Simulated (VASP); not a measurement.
# SnPPd5 (P4/mmm) in VASP: further runs

Aim: see how the results for SnPPd5 move with the level of theory and the settings. Levels: LDA, PBEsol+D4. Tasks: single point, atomic charges.

Everything below comes from runs of VASP 6.6.1. Logs are shortened: lines on timing, memory, paths and dates and some standing lists are left out, and cuts for length are marked.

### Step 1. The structure

Symmetry: P4/mmm, No. 123, tetragonal system. The conventional cell has a = 3.960 Å, b = 3.960 Å, c = 6.989 Å, α = 90.00°, β = 90.00°, γ = 90.00°. Sn (site symmetry 4/mmm) has 12 Pd at 2.80 to 2.88 Å as nearest neighbours. Pd (site symmetry 4/mmm) has 4 Sn at 2.80 Å and 8 Pd at 2.88 Å as nearest neighbours. Pd (site symmetry 2mm) is surrounded by 2 P at 2.43 Å. Around P (site symmetry 4/mmm) lie 8 Pd at 2.43 Å.

The cell comes from a database or a generator and needn't be the stable form of this composition.

### Step 2. Single point, LDA

The input, INCAR:

```
SYSTEM = SnPPd5
  PREC = Accurate
  ENCUT = 520
  EDIFF = 1E-6
  ISMEAR = 0
  SIGMA = 0.1
  LREAL = .FALSE.
  LASPH = .TRUE.
  NELM = 60
  ALGO = Normal
  ISIF = 2
  LWAVE = .FALSE.
  LCHARG = .FALSE.
```

The input, KPOINTS:

```
regular mesh
0
G
  7 7 4
  0 0 0
```

The input, POSCAR:

```
SnPPd5
1.0
    3.9599820000      0.0000000000      0.0000000000
    0.0000000000      3.9599820000      0.0000000000
    0.0000000000      0.0000000000      6.9889915100
Sn Pd P
1 5 1
Cartesian
    1.9799910000      1.9799910000      0.0000000000
    0.0000000000      0.0000000000      0.0000000000
    1.9799910000      0.0000000000      4.8973118733
    1.9799910000      0.0000000000      2.0916796367
    0.0000000000      1.9799910000      4.8973118733
    0.0000000000      1.9799910000      2.0916796367
    0.0000000000      0.0000000000      3.4944957550
```

Potentials or basis: VASP PAW LDA potentials, release 64 (Sn_d, Pd, P).

Started as:

```console
> cat potpaw_LDA.64/Sn_d/POTCAR potpaw_LDA.64/Pd/POTCAR potpaw_LDA.64/P/POTCAR > POTCAR
> mpirun -np 1 vasp_std > vasp.out
```

OUTCAR:

```text
SYSTEM = SnPPd5
   PREC = Accurate
   ENCUT = 520
   EDIFF = 1E-6
   ISMEAR = 0
   LREAL = .FALSE.
   LASPH = .TRUE.
   NELM = 60
   ISIF = 2

 ion  position               nearest neighbor table
   1  0.500  0.500  0.000-   2 2.80   2 2.80   2 2.80   2 2.80   6 2.88   3 2.88   3 2.88   4 2.88
                             4 2.88   5 2.88   6 2.88   5 2.88
   2  0.000  0.000  0.000-   1 2.80   1 2.80   1 2.80   1 2.80   6 2.88   3 2.88   5 2.88   6 2.88
                             4 2.88   3 2.88   4 2.88   5 2.88
   3  0.500  0.000  0.701-   7 2.43   7 2.43   5 2.80   5 2.80   5 2.80   5 2.80   4 2.81   2 2.88
                             1 2.88   1 2.88   2 2.88
   4  0.500  0.000  0.299-   7 2.43   7 2.43   6 2.80   6 2.80   6 2.80   6 2.80   3 2.81   2 2.88
                             1 2.88   1 2.88   2 2.88
   5  0.000  0.500  0.701-   7 2.43   7 2.43   3 2.80   3 2.80   3 2.80   3 2.80   6 2.81   1 2.88
                             1 2.88   2 2.88   2 2.88
   6  0.000  0.500  0.299-   7 2.43   7 2.43   4 2.80   4 2.80   4 2.80   4 2.80   5 2.81   1 2.88
                             1 2.88   2 2.88   2 2.88
   7  0.000  0.000  0.500-   3 2.43   4 2.43   5 2.43   6 2.43   5 2.43   6 2.43   3 2.43   4 2.43

  LATTYP: Found a simple tetragonal cell.
 ALAT       =     3.9599820000
 C/A-ratio  =     1.7649048683

  Lattice vectors:

 A1 = (   3.9599820000,   0.0000000000,   0.0000000000)
 A2 = (   0.0000000000,   3.9599820000,   0.0000000000)
 A3 = (   0.0000000000,   0.0000000000,   6.9889915100)

Analysis of symmetry for initial positions (statically):
=====================================================================
 Subroutine PRICEL returns:
 Original cell was already a primitive cell.

 Routine SETGRP: Setting up the symmetry group for a
 simple tetragonal supercell.

 Subroutine GETGRP returns: Found 16 space group operations
 (whereof 16 operations were pure point group operations)
 out of a pool of 16 trial point group operations.

The static configuration has the point symmetry D_4h.

Analysis of symmetry for dynamics (positions and initial velocities):
=====================================================================
 Subroutine PRICEL returns:
 Original cell was already a primitive cell.

 Routine SETGRP: Setting up the symmetry group for a
 simple tetragonal supercell.

 Subroutine GETGRP returns: Found 16 space group operations
 (whereof 16 operations were pure point group operations)
 out of a pool of 16 trial point group operations.

The dynamic configuration has the point symmetry D_4h.

 Subroutine INISYM returns: Found 16 space group operations
 (whereof 16 operations are pure point group operations),
[... 109 lines left out ...]
   NSW    =      0    number of steps for IOM
   IBRION =     -1    ionic relax: 0-MD 1-quasi-New 2-CG
   NFREE  =      0    steps in history (QN), initial steepest desc. (CG)
   ISIF   =      2    stress and relaxation
   ISYM   =      2    0-nonsym 1-usesym 2-fastsym
   POTIM  = 0.5000    time-step for ionic-motion
   TEBEG  =    0.0;   TEEND  =   0.0 temperature during run
   PSTRESS=    0.0 pullay stress
   NELECT =      69.0000    total number of electrons
   NUPDOWN=      -1.0000    fix difference up-down
   EMIN   =  10.00;   EMAX   =-10.00  energy-range for DOS
   EFERMI =   0.00;   METHOD = LEGACY
   ISMEAR =     0;   SIGMA  =   0.10  broadening in eV -4-tet -1-fermi 0-gaus
   EFERMI_NEDOS =   21; number of points for ismear=-14 and -15
   IALGO  =     38    algorithm
   IMIX   =      4    mixing-type and parameters
     AMIX     =   0.40;   BMIX     =  1.00
     AMIX_MAG =   1.60;   BMIX_MAG =  1.00
  volume/ion in A,a.u.               =      15.66       105.66
  Fermi-wavevector in a.u.,A,eV,Ry     =   1.403107  2.651488 26.785927  1.968710
  Thomas-Fermi vector in A             =   2.525802
   LORBIT       =      0    0 simple, 1 ext, 2 COOP (PROOUT), +10 PAW based schemes
   GGA     = CA    functional components
   LHFCALC =     F    Hartree Fock is set to
   AEXX    =    0.0000 exact exchange contribution
   IVDW    =     0    specifies the selected vdW correction
   LEPSILON=     F    determine dielectric tensor
   LRPA    =     F    only Hartree local field effects (RPA)
 non-spin polarized calculation
 Gauss-broadening in eV      SIGMA  =   0.10
  energy-cutoff  :      520.00
  volume of cell :      109.60
 maximum number of plane-waves:      2994
 NGX is ok and might be reduce to    30
   NGX = 15   NGY = 15   NGZ = 25

 number of electron      68.9999989 magnetization

 Free energy of the ion-electron system (eV)
  ---------------------------------------------------
  ext. energy  EPLUGINS =         0.00000000
  ---------------------------------------------------
  free energy    TOTEN  =       -46.98821794 eV

  energy without entropy =      -46.96370804  energy(sigma->0) =      -46.97596299

 E-fermi :  10.4162     XC(G=0): -12.8420

 val. band max:       10.4077845638   @ k =   0.1429   0.0000   0.0000
 cond. band min:      10.4194650832   @ k =   0.4286   0.1429   0.2500
 fundamental gap:      0.0116805194
 Fermi energy:        10.4162103487

 k-point     1 :       0.0000    0.0000    0.0000
  band No.  band energies     occupation
      1     -11.2374      2.00000
      2     -11.2364      2.00000
      3     -11.2292      2.00000
      4     -11.2199      2.00000
      5     -11.2199      2.00000
      6      -2.2981      2.00000
[... 1045 lines left out ...]
     40      14.8266      0.00000
     41      15.2099      0.00000

 [... further k-points ...]
[... 5 lines left out ...]
  --------------------------------------------------------------------------------------
  -------------------------------------------------------------------------------------
  Total       -5.6858729     -5.6858729     -5.5931168      0.0000000      0.0000000      0.0000000
  in kB      -83.1202409    -83.1202409    -81.7642638      0.0000000      0.0000000      0.0000000
  external PRESSURE =     -82.6682485 kB  Pullay stress =       0.0000000 kB

 VOLUME and BASIS-vectors are now :
 -----------------------------------------------------------------------------
  energy-cutoff  :      520.00
  volume of cell :      109.60
      direct lattice vectors                 reciprocal lattice vectors
     3.959982000  0.000000000  0.000000000     0.252526400  0.000000000  0.000000000
     0.000000000  3.959982000  0.000000000     0.000000000  0.252526400  0.000000000
     0.000000000  0.000000000  6.988991510     0.000000000  0.000000000  0.143082160

 POSITION                                       TOTAL-FORCE (eV/Angst)
 -----------------------------------------------------------------------------------
      1.97999      1.97999      0.00000        -0.000000      0.000000      0.000000
      0.00000      0.00000      0.00000        -0.000000      0.000000      0.000000
      1.97999      0.00000      4.89731        -0.000000      0.000000     -0.010669
      1.97999      0.00000      2.09168         0.000000      0.000000      0.010669
      0.00000      1.97999      4.89731        -0.000000     -0.000000     -0.010669
      0.00000      1.97999      2.09168        -0.000000      0.000000      0.010669
      0.00000      0.00000      3.49450        -0.000000      0.000000      0.000000
 -----------------------------------------------------------------------------------
    total drift:                                0.000000      0.000000     -0.000000

  FREE ENERGIE OF THE ION-ELECTRON SYSTEM (eV)
  ---------------------------------------------------
  free  energy   TOTEN  =       -46.9882179370 eV

  energy  without entropy=      -46.9637080447  energy(sigma->0) =      -46.97596299
```

OSZICAR:

```text
N       E                     dE             d eps       ncg     rms          rms(c)
DAV:   1     0.656717286774E+03    0.65672E+03   -0.32394E+04  2605   0.202E+03
DAV:   2     0.273970327642E+02   -0.62932E+03   -0.60866E+03  2561   0.550E+02
DAV:   3    -0.450931135138E+02   -0.72490E+02   -0.69143E+02  2710   0.149E+02
DAV:   4    -0.483860936864E+02   -0.32930E+01   -0.32651E+01  2871   0.344E+01
DAV:   5    -0.484861646241E+02   -0.10007E+00   -0.99988E-01  3126   0.605E+00    0.186E+01
DAV:   6    -0.472317144935E+02    0.12545E+01   -0.69317E+00  2689   0.173E+01    0.916E+00
DAV:   7    -0.471490348758E+02    0.82680E-01   -0.18288E+00  2859   0.126E+01    0.548E+00
DAV:   8    -0.470245832466E+02    0.12445E+00   -0.80243E-01  2753   0.997E+00    0.257E+00
DAV:   9    -0.469889388864E+02    0.35644E-01   -0.14753E-01  2690   0.347E+00    0.402E-01
DAV:  10    -0.469883685885E+02    0.57030E-03   -0.10266E-02  3128   0.766E-01    0.241E-01
DAV:  11    -0.469883102990E+02    0.58289E-04   -0.23255E-03  2809   0.353E-01    0.765E-02
DAV:  12    -0.469882235833E+02    0.86716E-04   -0.58716E-04  2801   0.222E-01    0.333E-02
DAV:  13    -0.469882186298E+02    0.49535E-05   -0.36148E-05  2728   0.602E-02    0.870E-03
DAV:  14    -0.469882179370E+02    0.69282E-06   -0.29172E-06  2282   0.103E-02
   1 F= -.46988218E+02 E0= -.46975963E+02  d E =-.245099E-01
```

stdout:

```text
POSCAR found type information on POSCAR SnPdP
 POSCAR found :  3 types and       7 ions
 scaLAPACK will be used
 LDA part: xc-table for (Slater(with rela. corr.)+CA(PZ))
 , standard interpolation
 POSCAR, INCAR and KPOINTS ok, starting setup
 FFT: planning ... GRIDC
 FFT: planning ... GRID_SOFT
 FFT: planning ... GRID
 WAVECAR not read
 entering main loop
```

Run time: 1.7 min. Hardware: 1 thread of AMD EPYC 7R43 (Zen 3), shared host; peak memory 0.21 GiB.

Results:

| Item | Value |
| --- | --- |
| Free energy | -46.9882 eV |
| Pressure | -8.3 GPa |
| Largest force | 0.011 eV/Å |
| Band gap on the k mesh | none (metal or under the smearing width) |

Forces on the atoms (eV/Å):
```
Sn   0.000  0.000  0.000
Pd   0.000  0.000  0.000
Pd   0.000  0.000 -0.011
Pd   0.000  0.000  0.011
Pd   0.000  0.000 -0.011
Pd   0.000  0.000  0.011
P    0.000  0.000  0.000
```

Stress tensor (GPa, compression positive):
```
-8.31  0.00  0.00
 0.00 -8.31  0.00
 0.00  0.00 -8.18
```

[end of part 1 of 2]
